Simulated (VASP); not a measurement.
# CaVO3 (Pm-3m) in VASP: notebook

The runs below take CaVO3 through single point, with PBEsol.

Program: VASP 6.6.1. These are calculated values, not measurements. Logs are shortened: lines on timing, memory, paths and dates and some standing lists are left out, and cuts for length are marked.

### Step 1. The cell of the first run

It takes space group Pm-3m (No. 221, cubic). Conventional cell: a = 3.830 Å, b = 3.830 Å, c = 3.830 Å, α = 90.00°, β = 90.00°, γ = 90.00°. Within 3.6 Å of Ca (site symmetry m-3m) lie 12 O at 2.71 Å and 8 V at 3.32 Å. Within 2.5 Å of V (site symmetry m-3m) lie 6 O at 1.92 Å. Within 2.5 Å of O (site symmetry 4/mmm) lie 2 V at 1.92 Å.

### Step 2. Single point, PBEsol, collinear spin, ferromagnetic start

The input, INCAR:

```
SYSTEM = CaVO3
ALGO = Normal ; EDIFF = 1E-6
ENCUT = 520 ; GGA = PS
ISIF = 2 ; ISMEAR = 1
ISPIN = 2 ; LASPH = .True.
LCHARG = .False. ; LMAXMIX = 4
LORBIT = 11 ; LREAL = .False.
LWAVE = .False. ; MAGMOM = 0 1.5 0 0 0
NBANDS = 32 ; NELM = 150
PREC = Accurate ; SIGMA = 0.1
```

The input, KPOINTS:

```
k-points
0
Gamma
  2 2 2
  0 0 0
```

The input, POSCAR:

```
CaVO3
1.0
    3.8304060000      0.0000000000      0.0000000000
    0.0000000000      3.8304060000      0.0000000000
    0.0000000000      0.0000000000      3.8304060000
Ca V O
1 1 3
Direct
    0.0000000000      0.0000000000      0.0000000000
    0.5000000000      0.5000000000      0.5000000000
    0.5000000000      0.5000000000      0.0000000000
    0.5000000000      0.0000000000      0.5000000000
    0.0000000000      0.5000000000      0.5000000000
```

Potentials or basis: VASP PAW PBE potentials, release 64 (Ca_sv, V_sv, O).

Launch:

```
> cat potpaw_PBE.64/Ca_sv/POTCAR potpaw_PBE.64/V_sv/POTCAR potpaw_PBE.64/O/POTCAR > POTCAR
> mpirun -np 1 vasp_std > vasp.out
```

OUTCAR:

```text
SYSTEM = CaVO3
   EDIFF = 1E-6
   ENCUT = 520
   GGA = PS
   ISIF = 2
   ISMEAR = 1
   ISPIN = 2
   LASPH = .True.
   LORBIT = 11
   LREAL = .False.
   NELM = 150
   PREC = Accurate

 ion  position               nearest neighbor table
   1  0.000  0.000  0.000-
   2  0.500  0.500  0.500-   3 1.92   4 1.92   5 1.92   3 1.92   4 1.92   5 1.92
   3  0.500  0.500  0.000-   2 1.92   2 1.92
   4  0.500  0.000  0.500-   2 1.92   2 1.92
   5  0.000  0.500  0.500-   2 1.92   2 1.92

  LATTYP: Found a simple cubic cell.
 ALAT       =     3.8304060000

  Lattice vectors:

 A1 = (   3.8304060000,   0.0000000000,   0.0000000000)
 A2 = (   0.0000000000,   3.8304060000,   0.0000000000)
 A3 = (   0.0000000000,   0.0000000000,   3.8304060000)

Analysis of symmetry for initial positions (statically):
=====================================================================
 Subroutine PRICEL returns:
 Original cell was already a primitive cell.

 Routine SETGRP: Setting up the symmetry group for a
 simple cubic supercell.

 Subroutine GETGRP returns: Found 48 space group operations
 (whereof 48 operations were pure point group operations)
 out of a pool of 48 trial point group operations.

The static configuration has the point symmetry O_h .

Analysis of symmetry for dynamics (positions and initial velocities):
=====================================================================
 Subroutine PRICEL returns:
 Original cell was already a primitive cell.

 Routine SETGRP: Setting up the symmetry group for a
 simple cubic supercell.

 Subroutine GETGRP returns: Found 48 space group operations
 (whereof 48 operations were pure point group operations)
 out of a pool of 48 trial point group operations.

The dynamic configuration has the point symmetry O_h .

Analysis of structural, dynamic, and magnetic symmetry:
=====================================================================
 Subroutine PRICEL returns:
 Original cell was already a primitive cell.

 Routine SETGRP: Setting up the symmetry group for a
 simple cubic supercell.

 Subroutine GETGRP returns: Found 48 space group operations
 (whereof 48 operations were pure point group operations)
 out of a pool of 48 trial point group operations.

The overall configuration has the point symmetry O_h .

 Subroutine INISYM returns: Found 48 space group operations
 (whereof 48 operations are pure point group operations),
 and found     1 'primitive' translations

----------------------------------------------------------------------------------------

                                     Primitive cell

  volume of cell :      56.1998

  direct lattice vectors                    reciprocal lattice vectors
     3.830406000  0.000000000  0.000000000     0.261068931  0.000000000  0.000000000
     0.000000000  3.830406000  0.000000000     0.000000000  0.261068931  0.000000000
     0.000000000  0.000000000  3.830406000     0.000000000  0.000000000  0.261068931

  length of vectors
     3.830406000  3.830406000  3.830406000     0.261068931  0.261068931  0.261068931

  position of ions in fractional coordinates (direct lattice)
     0.000000000  0.000000000  0.000000000
     0.500000000  0.500000000  0.500000000
     0.500000000  0.500000000  0.000000000
     0.500000000  0.000000000  0.500000000
     0.000000000  0.500000000  0.500000000

  ion indices of the primitive-cell ions
   primitive index   ion index
                 1           1
                 2           2
                 3           3
                 4           4
                 5           5

----------------------------------------------------------------------------------------

 KPOINTS: k-points

Automatic generation of k-mesh.
 Grid dimensions read from file:
 generate k-points for:    2    2    2

 Generating k-lattice:

  Cartesian coordinates                     Fractional coordinates (reciprocal lattice)
     0.130534466  0.000000000  0.000000000     0.500000000  0.000000000  0.000000000
     0.000000000  0.130534466  0.000000000     0.000000000  0.500000000  0.000000000
     0.000000000  0.000000000  0.130534466     0.000000000  0.000000000  0.500000000

  Length of vectors
     0.130534466  0.130534466  0.130534466

  Shift w.r.t. Gamma in fractional coordinates (k-lattice)
     0.000000000  0.000000000  0.000000000

 Subroutine IBZKPT returns following result:
 ===========================================

 Found      4 irreducible k-points:

 Following reciprocal coordinates:
            Coordinates               Weight
  0.000000  0.000000  0.000000      1.000000
  0.500000  0.000000  0.000000      3.000000
  0.500000  0.500000  0.000000      3.000000
  0.500000  0.500000  0.500000      1.000000
   k-points           NKPTS =      4   k-points in BZ     NKDIM =      4   number of bands    NBANDS=     32
   number of dos      NEDOS =    301   number of ions     NIONS =      5
   total plane-waves  NPLWV =  21952
   dimension x,y,z NGX =    28 NGY =   28 NGZ =   28
   dimension x,y,z NGXF=    56 NGYF=   56 NGZF=   56
   ions per type =               1   1   3
   NGX,Y,Z   is equivalent  to a cutoff of  12.15, 12.15, 12.15 a.u.
   NGXF,Y,Z  is equivalent  to a cutoff of  24.30, 24.30, 24.30 a.u.
 SYSTEM =  CaVO3
   PREC   = accura    normal or accurate (medium, high low for compatibility)
   ISTART =      0    job   : 0-new  1-cont  2-samecut
   ICHARG =      2    charge: 1-file 2-atom 10-const
   ISPIN  =      2    spin polarized calculation?
   LNONCOLLINEAR =      F non collinear calculations
   LSORBIT =      F    spin-orbit coupling
   LASPH  =      T    aspherical Exc in radial PAW
   ENCUT  =  520.0 eV  38.22 Ry    6.18 a.u.   7.12  7.12  7.12*2*pi/ulx,y,z
   NELM   =    150;   NELMIN=  2; NELMDL= -5     # of ELM steps
   EDIFF  = 0.1E-05   stopping-criterion for ELM
   LREAL  =      F    real-space projection
   EDIFFG = 0.1E-04   stopping-criterion for IOM
   NSW    =      0    number of steps for IOM
   IBRION =     -1    ionic relax: 0-MD 1-quasi-New 2-CG
   NFREE  =      0    steps in history (QN), initial steepest desc. (CG)
   ISIF   =      2    stress and relaxation
   ISYM   =      2    0-nonsym 1-usesym 2-fastsym
   POTIM  = 0.5000    time-step for ionic-motion
   TEBEG  =    0.0;   TEEND  =   0.0 temperature during run
   PSTRESS=    0.0 pullay stress
   NELECT =      41.0000    total number of electrons
   NUPDOWN=      -1.0000    fix difference up-down
   EMIN   =  10.00;   EMAX   =-10.00  energy-range for DOS
   EFERMI =   0.00;   METHOD = LEGACY
   ISMEAR =     1;   SIGMA  =   0.10  broadening in eV -4-tet -1-fermi 0-gaus
   EFERMI_NEDOS =   21; number of points for ismear=-14 and -15
   IALGO  =     38    algorithm
   IMIX   =      4    mixing-type and parameters
     AMIX     =   0.40;   BMIX     =  1.00
     AMIX_MAG =   1.60;   BMIX_MAG =  1.00
  volume/ion in A,a.u.               =      11.24        75.85
  Fermi-wavevector in a.u.,A,eV,Ry     =   1.473753  2.784989 29.551137  2.171947
  Thomas-Fermi vector in A             =   2.588608
   LORBIT       =     11    0 simple, 1 ext, 2 COOP (PROOUT), +10 PAW based schemes
   GGA     = PS    functional components
   LHFCALC =     F    Hartree Fock is set to
   AEXX    =    0.0000 exact exchange contribution
   IVDW    =     0    specifies the selected vdW correction
   LEPSILON=     F    determine dielectric tensor
   LRPA    =     F    only Hartree local field effects (RPA)
 spin polarized calculation
 Methfessel and Paxton  Order N= 1 SIGMA  =   0.10
  energy-cutoff  :      520.00
  volume of cell :       56.20
 maximum number of plane-waves:      1516
   NGX = 15   NGY = 15   NGZ = 15

 number of electron      40.9999983 magnetization       0.4993782

 Free energy of the ion-electron system (eV)
  ---------------------------------------------------
  ext. energy  EPLUGINS =         0.00000000
  ---------------------------------------------------
  free energy    TOTEN  =       -41.08894780 eV

  energy without entropy =      -41.08663700  energy(sigma->0) =      -41.08817753

 E-fermi :   5.3187     XC(G=0): -11.5915

 val. band max:        5.2947879917   @ k =   0.0000   0.0000   0.0000
 cond. band min:       5.4235868473   @ k =   0.5000   0.0000   0.0000
 fundamental gap:      0.1287988556
 Fermi energy:         5.3187066931

 spin component 1

 k-point     1 :       0.0000    0.0000    0.0000
  band No.  band energies     occupation
      1     -60.0426      1.00000
      2     -34.6600      1.00000
      3     -33.9685      1.00000
      4     -33.9685      1.00000
      5     -33.9685      1.00000
      6     -15.7038      1.00000
[... 24 lines left out ...]
     31      10.7888      0.00000
     32      19.1310      0.00000
[... 73 lines left out ...]
      1     -60.0403      1.00000
      2     -34.6375      1.00000
      3     -33.9982      1.00000
      4     -33.9982      1.00000
      5     -33.9982      1.00000
      6     -15.7945      1.00000
[... 24 lines left out ...]
     31      12.9335      0.00000
     32      17.5600      0.00000
 Fermi energy:         5.3187066931

 spin component 2

 k-point     1 :       0.0000    0.0000    0.0000
  band No.  band energies     occupation
      1     -59.4938      1.00000
      2     -34.6605      1.00000
      3     -33.4274      1.00000
      4     -33.4274      1.00000
      5     -33.4274      1.00000
      6     -15.7042      1.00000
[... 24 lines left out ...]
     31      10.8258      0.00000
     32      19.4284      0.00000
[... 74 lines left out ...]
      2     -34.6380      1.00000
      3     -33.4595      1.00000
      4     -33.4595      1.00000
      5     -33.4595      1.00000
      6     -15.7948      1.00000
[... 24 lines left out ...]
     31      12.9595      0.00000
     32      17.5374      0.00000

------------------------ aborting loop because EDIFF is reached ----------------------------------------

  FORCE on cell =-STRESS in cart. coord.  units (eV):
  Direction    XX          YY          ZZ          XY          YZ          ZX
  --------------------------------------------------------------------------------------
  -------------------------------------------------------------------------------------
  Total       -3.5054899     -3.5054899     -3.5054899      0.0000000      0.0000000     -0.0000000
  in kB      -99.9366713    -99.9366713    -99.9366713      0.0000000      0.0000000     -0.0000000
  external PRESSURE =     -99.9366713 kB  Pullay stress =       0.0000000 kB

 VOLUME and BASIS-vectors are now :
 -----------------------------------------------------------------------------
  energy-cutoff  :      520.00
  volume of cell :       56.20
      direct lattice vectors                 reciprocal lattice vectors
     3.830406000  0.000000000  0.000000000     0.261068931  0.000000000  0.000000000
     0.000000000  3.830406000  0.000000000     0.000000000  0.261068931  0.000000000
     0.000000000  0.000000000  3.830406000     0.000000000  0.000000000  0.261068931

 POSITION                                       TOTAL-FORCE (eV/Angst)
 -----------------------------------------------------------------------------------
      0.00000      0.00000      0.00000         0.000000      0.000000      0.000000
      1.91520      1.91520      1.91520         0.000000      0.000000      0.000000
      1.91520      1.91520      0.00000         0.000000      0.000000      0.000000
      1.91520      0.00000      1.91520         0.000000      0.000000      0.000000
      0.00000      1.91520      1.91520         0.000000      0.000000      0.000000
 -----------------------------------------------------------------------------------
    total drift:                                0.000000      0.000000      0.000000

  FREE ENERGIE OF THE ION-ELECTRON SYSTEM (eV)
  ---------------------------------------------------
  free  energy   TOTEN  =       -41.0889478024 eV

  energy  without entropy=      -41.0866370001  energy(sigma->0) =      -41.08817753

 total charge

# of ion       s       p       d       tot
------------------------------------------
    1        2.012   5.845   0.192   8.048
    2        2.268   6.407   2.885  11.560
    3        1.551   3.468   0.000   5.020
    4        1.551   3.468   0.000   5.020
    5        1.551   3.468   0.000   5.020
--------------------------------------------------
tot          8.934  22.656   3.077  34.667

 magnetization (x)

# of ion       s       p       d       tot
------------------------------------------
    1       -0.000  -0.000  -0.000  -0.000
    2        0.003   0.007   0.535   0.544
    3       -0.001  -0.028   0.000  -0.030
    4       -0.001  -0.028   0.000  -0.030
    5       -0.001  -0.028   0.000  -0.030
--------------------------------------------------
tot         -0.001  -0.079   0.535   0.454
```

Wall time 43 s (1 thread of AMD EPYC 7R13, shared host); peak memory 0.15 GiB.

Results:

```yaml
Free_energy: -41.0889 eV
Pressure: -10.0 GPa
Net_moment: 0.50 μB per cell
Site_moments: Ca -0.00; V +0.54; O -0.03 μB
Valence_electrons_inside_the_program's_atomic_spheres: Ca 8.05; V 11.56; O 5.02
```

Caveat: the k points lie up to 0.82 Å⁻¹ apart; the PAW data sets were made with another functional, which shifts forces and pressure a little; semilocal functionals often make such compounds metallic where correlation or magnetic order opens a gap, which also shifts bond lengths. With open d or f shells a metallic result of PBEsol can be an artefact of self-interaction; +U or a hybrid may open a gap.

(Continued in part 2 of 3.)
